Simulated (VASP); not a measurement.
# KI: convergence, relaxation of the cell

KI, Fm-3m (no. 225), 2 atoms in the cell. PBE0; PAW potentials I, K_sv (PBE set). VASP 6.6.1. The cell is changed on purpose: volume scaled by 1.06.

Wanted: cell volume within 0.2 %; lattice lengths within 0.1 %; shortest distances from each atom, periodic images included within 0.005 Å.

What the run is for: cell; Accuracy asked: standard.

The series start from Plane-wave cutoff (eV): 390; k-point mesh: 4 × 4 × 4; Relaxation passes: 2; Ionic threshold (EDIFFG): -0.005; FFT grid for exact exchange (PRECFOCK): Normal. Each series keeps the choices made before it, and each single choice may use up half of a tolerance. Times cover all steps of a run.

## Plane-wave cutoff (eV)

| Plane-wave cutoff (eV) | Cell volume (Å³) | Lattice lengths, largest deviation against the largest value | Shortest distances from each atom, periodic images included, largest deviation (Å) | Time (s) |
|---|---|---|---|---|
| 260 | 89.93 | 0.36 % | 0.0129 | 335 |
| 340 | 90.48 | 0.16 % | 0.0057 | 331 |
| 390 | 90.88 | 0.011 % | 0.0004 | 779 |
| 470 | 90.82 | 0.033 % | 0.0012 | 945 |
| 590 (reference) | 90.91 | 0 % | 0.0000 | 862 |

Chosen: 390, the loosest value from which every tighter one stays within half of the tolerance.

## k-point mesh

| k-point mesh | Cell volume (Å³) | Lattice lengths, largest deviation against the largest value | Shortest distances from each atom, periodic images included, largest deviation (Å) | Time (s) |
|---|---|---|---|---|
| 2 × 2 × 2 | 93.83 | 1.1 % | 0.0382 | 38 |
| 4 × 4 × 4 (reference) | 90.88 | 0 % | 0.0000 | 779 |

Chosen: 4 × 4 × 4; the next looser run is off by more than half of the tolerance, so convergence isn't shown beyond this value.

## Relaxation passes

| Relaxation passes | Cell volume (Å³) | Lattice lengths, largest deviation against the largest value | Shortest distances from each atom, periodic images included, largest deviation (Å) | Time (s) |
|---|---|---|---|---|
| 1 | 90.88 | 0 % | 0.0000 | 647 |
| 2 (reference) | 90.88 | 0 % | 0.0000 | 779 |

Chosen: 1.

## Ionic threshold (EDIFFG)

| Ionic threshold (EDIFFG) | Cell volume (Å³) | Lattice lengths, largest deviation against the largest value | Shortest distances from each atom, periodic images included, largest deviation (Å) |
|---|---|---|---|
| -0.05 | 92.31 | 0.52 % | 0.0186 |
| -0.02 | 91.06 | 0.063 % | 0.0022 |
| -0.01 | 91.06 | 0.063 % | 0.0022 |
| -0.005 | 90.88 | 0 % | 0.0000 |
| -0.002 (reference) | 90.88 | 0 % | 0.0000 |

Chosen: -0.005.

## FFT grid for exact exchange (PRECFOCK)

| FFT grid for exact exchange (PRECFOCK) | Cell volume (Å³) | Lattice lengths, largest deviation against the largest value | Shortest distances from each atom, periodic images included, largest deviation (Å) | Time (s) |
|---|---|---|---|---|
| Fast | 90.88 | 0.00079 % | 0.0000 | 182 |
| Normal | 90.88 | 0.0002 % | 0.0000 | 647 |
| Accurate (reference) | 90.88 | 0 % | 0.0000 | 1531 |

Chosen: Fast.

## All choices together

| Input | Cell volume (Å³) | Lattice lengths, largest deviation against the largest value | Shortest distances from each atom, periodic images included, largest deviation (Å) | Time (s) |
|---|---|---|---|---|
| the program's defaults (naive) | no result | no result | no result | 925 |
| chosen settings | 90.88 | 0.011 % | 0.0004 | 182 |
| reference settings throughout | 90.91 | 0 % | 0.0000 | 2602 |

The chosen settings stay within the tolerance of the reference run, but the reference itself isn't shown to be converged in: k-point mesh.

Values of the reference run: Lattice lengths: 5.047, 5.047, 5.047 Å; Shortest distances from each atom, periodic images included: 3.569, 3.569, 3.569, 3.569, 3.569, 3.569, 3.569, 3.569 Å.

## The input

INCAR.step1:
```
ALGO     = Normal         # electronic algorithm
EDIFF    = 1E-5           # SCF threshold, eV
EDIFFG   = -0.005         # ionic threshold
EFERMI   = MIDGAP       
ENCUT    = 390            # plane-wave cutoff, eV
GGA      = PE             # functional
GGA_COMPAT= False        
ISIF     = 2              # what is computed and relaxed
ISMEAR   = 0              # smearing method
KPAR     = 2            
LASPH    = True           # aspherical terms in the spheres
LCHARG   = False          # write CHGCAR
LREAL    = False          # projectors in reciprocal space
LWAVE    = True           # write WAVECAR
NELM     = 120            # most SCF steps
PREC     = Accurate       # precision mode
SIGMA    = 0.03           # smearing width, eV
```

INCAR.step2, as INCAR.step1 but for:
```
- EDIFF = 1E-5
- ISIF = 2
+ AEXX = 0.25
+ EDIFF = 1E-7
+ IBRION = 2
+ ISIF = 3
+ LHFCALC = True
+ NELMIN = 4
+ NSW = 80
+ PRECFOCK = Fast
```

INCAR.step3, as INCAR.step2 but for:
```
- EDIFFG = -0.005
- IBRION = 2
- ISIF = 3
- LWAVE = True
- NELMIN = 4
- NSW = 80
+ ISIF = 2
+ LWAVE = False
```

KPOINTS:
```
Automatic mesh
0
Gamma
  4 4 4
  0 0 0
```

POSCAR.step1:
```
KI
1.0
    0.0000000000      3.6020626887      3.6020626887
    3.6020626887      0.0000000000      3.6020626887
    3.6020626887      3.6020626887      0.0000000000
I K
1 1
Direct
    0.5000000000      0.5000000000      0.5000000000
    0.0000000000      0.0000000000      0.0000000000
```

Commands (each step's output is kept before the next begins):
```
cat potpaw_PBE.64/I/POTCAR potpaw_PBE.64/K_sv/POTCAR > POTCAR
cp INCAR.step1 INCAR
cp POSCAR.step1 POSCAR
mpirun -np 2 vasp_std > vasp.out
cp INCAR.step2 INCAR
mpirun -np 2 vasp_std > vasp.out
cp CONTCAR POSCAR
cp INCAR.step3 INCAR
mpirun -np 2 vasp_std > vasp.out
```

The chosen input took VASP 6.6.1 182 s on 2 cores (Intel Xeon 6975P-C (Granite Rapids)), a shared host.

## An input that fails: cutoff far too low, on coarse grids (PREC = Low)

It runs to its end, but against the unchanged starting input it is off by 10 % in the cell volume, 3.6 % in the lattice lengths, 0.1270 Å in the shortest distances from each atom, periodic images included.

Changes against the starting input:
```
(all steps)
- PREC = Accurate
- NELM = 120
- ENCUT = 390
+ PREC = Low
+ NELM = 95
+ ENCUT = 180
```
